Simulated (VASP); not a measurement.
# HfTeSe (P3m1) in VASP: notebook

Runs on HfTeSe. Level: PBEsol+D3(BJ). Tasks: single point.

Program: VASP 6.6.1. These are calculated values, not measurements. Logs are shortened: lines on timing, memory, paths and dates and some standing lists are left out, and cuts for length are marked.

## (1) The cell of the first run

The structure is trigonal, space group P3m1 (No. 156). Conventional cell: a = 3.778 Å, b = 3.778 Å, c = 6.584 Å, α = 90.00°, β = 90.00°, γ = 120.00°. Hf (site symmetry 3m) has 3 Se at 2.60 Å and 3 Te at 2.81 Å within 3.4 Å. Te (site symmetry 3m) has 3 Hf at 2.81 Å within 3.7 Å. Se (site symmetry 3m) has 3 Hf at 2.60 Å within 3.4 Å.

## (2) Single point, PBEsol+D3(BJ)

Input file INCAR:

```
SYSTEM = HfTeSe
PREC = Accurate ; ENCUT = 500
EDIFF = 1E-6 ; ISMEAR = -1
SIGMA = 0.05 ; LREAL = .FALSE.
LASPH = .TRUE. ; NELM = 120
ALGO = Normal ; ISIF = 2
LWAVE = .FALSE. ; LCHARG = .FALSE.
GGA = PS ; IVDW = 12
NBANDS = 18 ; GGA_COMPAT = .FALSE.
```

Input file KPOINTS:

```
Automatic mesh
0
G
  5 5 3
  0 0 0
```

Input file POSCAR:

```
HfTeSe
1.0
    3.7775447269      0.0000000000      0.0000000000
   -1.8887772264      3.2714484053      0.0000000000
    0.0000000000      0.0000000000      6.5840178662
Hf Te Se
1 1 1
Direct
    0.0000000000      0.0000000000      0.9817700000
    0.6666666667      0.3333333333      0.2507200000
    0.3333333333      0.6666666667      0.7675200000
```

Potentials or basis: VASP PAW PBE potentials, release 64 (Hf_pv, Te, Se).

Launch:

```
$ cat potpaw_PBE.64/Hf_pv/POTCAR potpaw_PBE.64/Te/POTCAR potpaw_PBE.64/Se/POTCAR > POTCAR
$ mpirun -np 1 vasp_std > vasp.out
```

OUTCAR:

```text
SYSTEM = HfTeSe
   PREC = Accurate
   ENCUT = 500
   EDIFF = 1E-6
   ISMEAR = -1
   LREAL = .FALSE.
   LASPH = .TRUE.
   NELM = 120
   ISIF = 2
   GGA = PS
   IVDW = 12
 IVDW          = 12

 ion  position               nearest neighbor table
   1  0.000  0.000  0.982-   3 2.60   3 2.60   3 2.60   2 2.81   2 2.81   2 2.81
   2  0.667  0.333  0.251-   1 2.81   1 2.81   1 2.81
   3  0.333  0.667  0.768-   1 2.60   1 2.60   1 2.60

  LATTYP: Found a hexagonal cell.
 ALAT       =     3.7775447269
 C/A-ratio  =     1.7429357803

  Lattice vectors:

 A1 = (   3.7775447269,   0.0000000000,   0.0000000000)
 A2 = (  -1.8887772264,   3.2714484053,   0.0000000000)
 A3 = (   0.0000000000,   0.0000000000,   6.5840178662)

Analysis of symmetry for initial positions (statically):
=====================================================================
 Subroutine PRICEL returns:
 Original cell was already a primitive cell.

 Routine SETGRP: Setting up the symmetry group for a
 hexagonal supercell.

 Subroutine GETGRP returns: Found  6 space group operations
 (whereof  6 operations were pure point group operations)
 out of a pool of 24 trial point group operations.

The static configuration has the point symmetry C_3v.

Analysis of symmetry for dynamics (positions and initial velocities):
=====================================================================
 Subroutine PRICEL returns:
 Original cell was already a primitive cell.

 Routine SETGRP: Setting up the symmetry group for a
 hexagonal supercell.

 Subroutine GETGRP returns: Found  6 space group operations
 (whereof  6 operations were pure point group operations)
 out of a pool of 24 trial point group operations.

The dynamic configuration has the point symmetry C_3v.

 Subroutine INISYM returns: Found  6 space group operations
 (whereof  6 operations are pure point group operations),
 and found     1 'primitive' translations

----------------------------------------------------------------------------------------

                                     Primitive cell

  volume of cell :      81.3656

  direct lattice vectors                    reciprocal lattice vectors
     3.777544727  0.000000000  0.000000000     0.264722213  0.152837895  0.000000000
[... 70 lines left out ...]
   LNONCOLLINEAR =      F non collinear calculations
   LSORBIT =      F    spin-orbit coupling
   LASPH  =      T    aspherical Exc in radial PAW
   ENCUT  =  500.0 eV  36.75 Ry    6.06 a.u.   6.89  6.89 12.00*2*pi/ulx,y,z
   NELM   =    120;   NELMIN=  2; NELMDL= -5     # of ELM steps
   EDIFF  = 0.1E-05   stopping-criterion for ELM
   LREAL  =      F    real-space projection
   EDIFFG = 0.1E-04   stopping-criterion for IOM
   NSW    =      0    number of steps for IOM
   IBRION =     -1    ionic relax: 0-MD 1-quasi-New 2-CG
   NFREE  =      0    steps in history (QN), initial steepest desc. (CG)
   ISIF   =      2    stress and relaxation
   ISYM   =      2    0-nonsym 1-usesym 2-fastsym
   POTIM  = 0.5000    time-step for ionic-motion
   TEBEG  =    0.0;   TEEND  =   0.0 temperature during run
   PSTRESS=    0.0 pullay stress
   NELECT =      22.0000    total number of electrons
   NUPDOWN=      -1.0000    fix difference up-down
   EMIN   =  10.00;   EMAX   =-10.00  energy-range for DOS
   EFERMI =   0.00;   METHOD = LEGACY
   ISMEAR =    -1;   SIGMA  =   0.05  broadening in eV -4-tet -1-fermi 0-gaus
   EFERMI_NEDOS =   21; number of points for ismear=-14 and -15
   IALGO  =     38    algorithm
   IMIX   =      4    mixing-type and parameters
     AMIX     =   0.40;   BMIX     =  1.00
     AMIX_MAG =   1.60;   BMIX_MAG =  1.00
  volume/ion in A,a.u.               =      27.12       183.03
  Fermi-wavevector in a.u.,A,eV,Ry     =   1.058609  2.000481 15.247404  1.120653
  Thomas-Fermi vector in A             =   2.193924
   LORBIT       =      0    0 simple, 1 ext, 2 COOP (PROOUT), +10 PAW based schemes
   GGA     = PS    functional components
   LHFCALC =     F    Hartree Fock is set to
   AEXX    =    0.0000 exact exchange contribution
   IVDW    =    12    specifies the selected vdW correction
   LEPSILON=     F    determine dielectric tensor
   LRPA    =     F    only Hartree local field effects (RPA)
 non-spin polarized calculation
  energy-cutoff  :      500.00
  volume of cell :       81.37
 maximum number of plane-waves:      2075
 NGX is ok and might be reduce to    28
   NGX = 13   NGY = 13   NGZ = 25

 number of electron      21.9999999 magnetization

 Free energy of the ion-electron system (eV)
  ---------------------------------------------------
  ext. energy  EPLUGINS =         0.00000000
  ---------------------------------------------------
  free energy    TOTEN  =       -20.93536225 eV

  energy without entropy =      -20.92408482  energy(sigma->0) =      -20.92972353

 E-fermi :   4.7291     XC(G=0):  -9.7094

 val. band max:        4.6787792534   @ k =   0.4000   0.0000   0.3333
 cond. band min:       4.8068759378   @ k =   0.0000   0.4000   0.3333
 fundamental gap:      0.1280966844
 Fermi energy:         4.7290885017

 k-point     1 :       0.0000    0.0000    0.0000
  band No.  band energies     occupation
      1     -26.6902      2.00000
      2     -26.6405      2.00000
      3     -26.6405      2.00000
      4      -9.2274      2.00000
      5      -6.9104      2.00000
      6      -0.8925      2.00000
[... 229 lines left out ...]
      5      -5.9511      2.00000
      6      -0.6421      2.00000
[... 10 lines left out ...]
     17      10.7246      0.00000
     18      11.1877      0.00000

------------------------ aborting loop because EDIFF is reached ----------------------------------------

 Edisp (eV)   -1.19357

 E8    (eV) :    -0.8275

  FORCE on cell =-STRESS in cart. coord.  units (eV):
  Direction    XX          YY          ZZ          XY          YZ          ZX
  --------------------------------------------------------------------------------------
  -------------------------------------------------------------------------------------
  Total       0.39216     0.39216     1.85918    -0.00000     0.00000    -0.00000
  in kB       7.72205     7.72204    36.60925    -0.00001     0.00000    -0.00000
  external pressure =       17.35 kB  Pullay stress =        0.00 kB

 VOLUME and BASIS-vectors are now :
 -----------------------------------------------------------------------------
  energy-cutoff  :      500.00
  volume of cell :       81.37
      direct lattice vectors                 reciprocal lattice vectors
     3.777544727  0.000000000  0.000000000     0.264722213  0.152837895  0.000000000
    -1.888777226  3.271448405  0.000000000     0.000000000  0.305675003  0.000000000
     0.000000000  0.000000000  6.584017866     0.000000000  0.000000000  0.151882941

 POSITION                                       TOTAL-FORCE (eV/Angst)
 -----------------------------------------------------------------------------------
      0.00000      0.00000      6.46399        -0.000000      0.000000     -0.289185
      1.88877      1.09048      1.65074        -0.000000      0.000000      1.217543
     -0.00000      2.18097      5.05337         0.000000     -0.000000     -0.928358
 -----------------------------------------------------------------------------------
    total drift:                               -0.000015      0.000004      0.000256

  FREE ENERGIE OF THE ION-ELECTRON SYSTEM (eV)
  ---------------------------------------------------
  free  energy   TOTEN  =       -22.1289362177 eV

  energy  without entropy=      -22.1176587913  energy(sigma->0) =      -22.12329750
```

OSZICAR:

```text
N       E                     dE             d eps       ncg     rms          rms(c)
DAV:   1     0.870686043415E+02    0.87069E+02   -0.99362E+03   432   0.101E+03
DAV:   2    -0.165945495682E+02   -0.10366E+03   -0.10058E+03   572   0.218E+02
DAV:   3    -0.218490726919E+02   -0.52545E+01   -0.52316E+01   548   0.411E+01
DAV:   4    -0.219182559698E+02   -0.69183E-01   -0.69160E-01   624   0.541E+00
DAV:   5    -0.219189806379E+02   -0.72467E-03   -0.72465E-03   562   0.430E-01    0.508E+01
DAV:   6    -0.210353683960E+02    0.88361E+00   -0.22119E+00   458   0.701E+00    0.345E+01
DAV:   7    -0.209676562449E+02    0.67712E-01   -0.98147E-01   462   0.528E+00    0.325E+00
DAV:   8    -0.209386606960E+02    0.28996E-01   -0.13087E-01   470   0.186E+00    0.916E-01
DAV:   9    -0.209352818528E+02    0.33788E-02   -0.18641E-02   546   0.712E-01    0.488E-01
DAV:  10    -0.209353468816E+02   -0.65029E-04   -0.24249E-03   480   0.270E-01    0.121E-01
DAV:  11    -0.209353578016E+02   -0.10920E-04   -0.85337E-05   576   0.503E-02    0.435E-02
DAV:  12    -0.209353604217E+02   -0.26201E-05   -0.11824E-05   462   0.179E-02    0.288E-02
DAV:  13    -0.209353622044E+02   -0.17827E-05   -0.40292E-06   510   0.992E-03    0.662E-03
DAV:  14    -0.209353622473E+02   -0.42855E-07   -0.41030E-07   242   0.374E-03
   1 F= -.22128936E+02 E0= -.22123298E+02  d E =-.112774E-01
```

stdout:

```text
POSCAR found type information on POSCAR HfTeSe
 POSCAR found :  3 types and       3 ions
 scaLAPACK will be used
 -----------------------------------------------------------------------------
|                                                                             |
|                                                                             |
|     You enforced a specific xc type in the INCAR file but a different       |
|     I HOPE YOU KNOW WHAT YOU ARE DOING!                                     |
|                                                                             |
 -----------------------------------------------------------------------------

 LDA part: xc-table for (Slater+PW92), standard interpolation
 POSCAR, INCAR and KPOINTS ok, starting setup
 FFT: planning ... GRIDC
 FFT: planning ... GRID_SOFT
 FFT: planning ... GRID
 WAVECAR not read
 entering main loop
```

Wall time 19 s (1 thread of Intel Xeon 6975P-C, shared host); peak memory 0.2 GiB.

Results:

```yaml
Free_energy: -22.1289 eV
Pressure: 1.7 GPa
Largest_force: 1.218 eV/Å
Band_gap_on_the_k_mesh: zero (band 11 reaches 4.94 eV, above the bottom of band 12 at 4.68 eV)
Dispersion_energy_per_atom: -0.398 eV
```

Forces on the atoms (eV/Å):
```
Hf   0.000  0.000 -0.289
Te   0.000  0.000  1.218
Se   0.000  0.000 -0.928
```

Levels at points of the mesh, in eV from the Fermi level:
| k point | band 9 | band 10 | band 11 | band 12 | band 13 | band 14 |
| --- | --- | --- | --- | --- | --- | --- |
| (0.00, 0.00, 0.00) | -0.70 | 0.21 | 0.21 | 0.84 | 0.84 | 1.18 |

Caveat: the k points lie up to 0.38 Å⁻¹ apart; three body term missing; the PAW data sets were made with another functional, which shifts forces and pressure a little; spin-orbit coupling is left out, which moves the levels of the heavy elements.

(Part 1 of 2 ends here.)
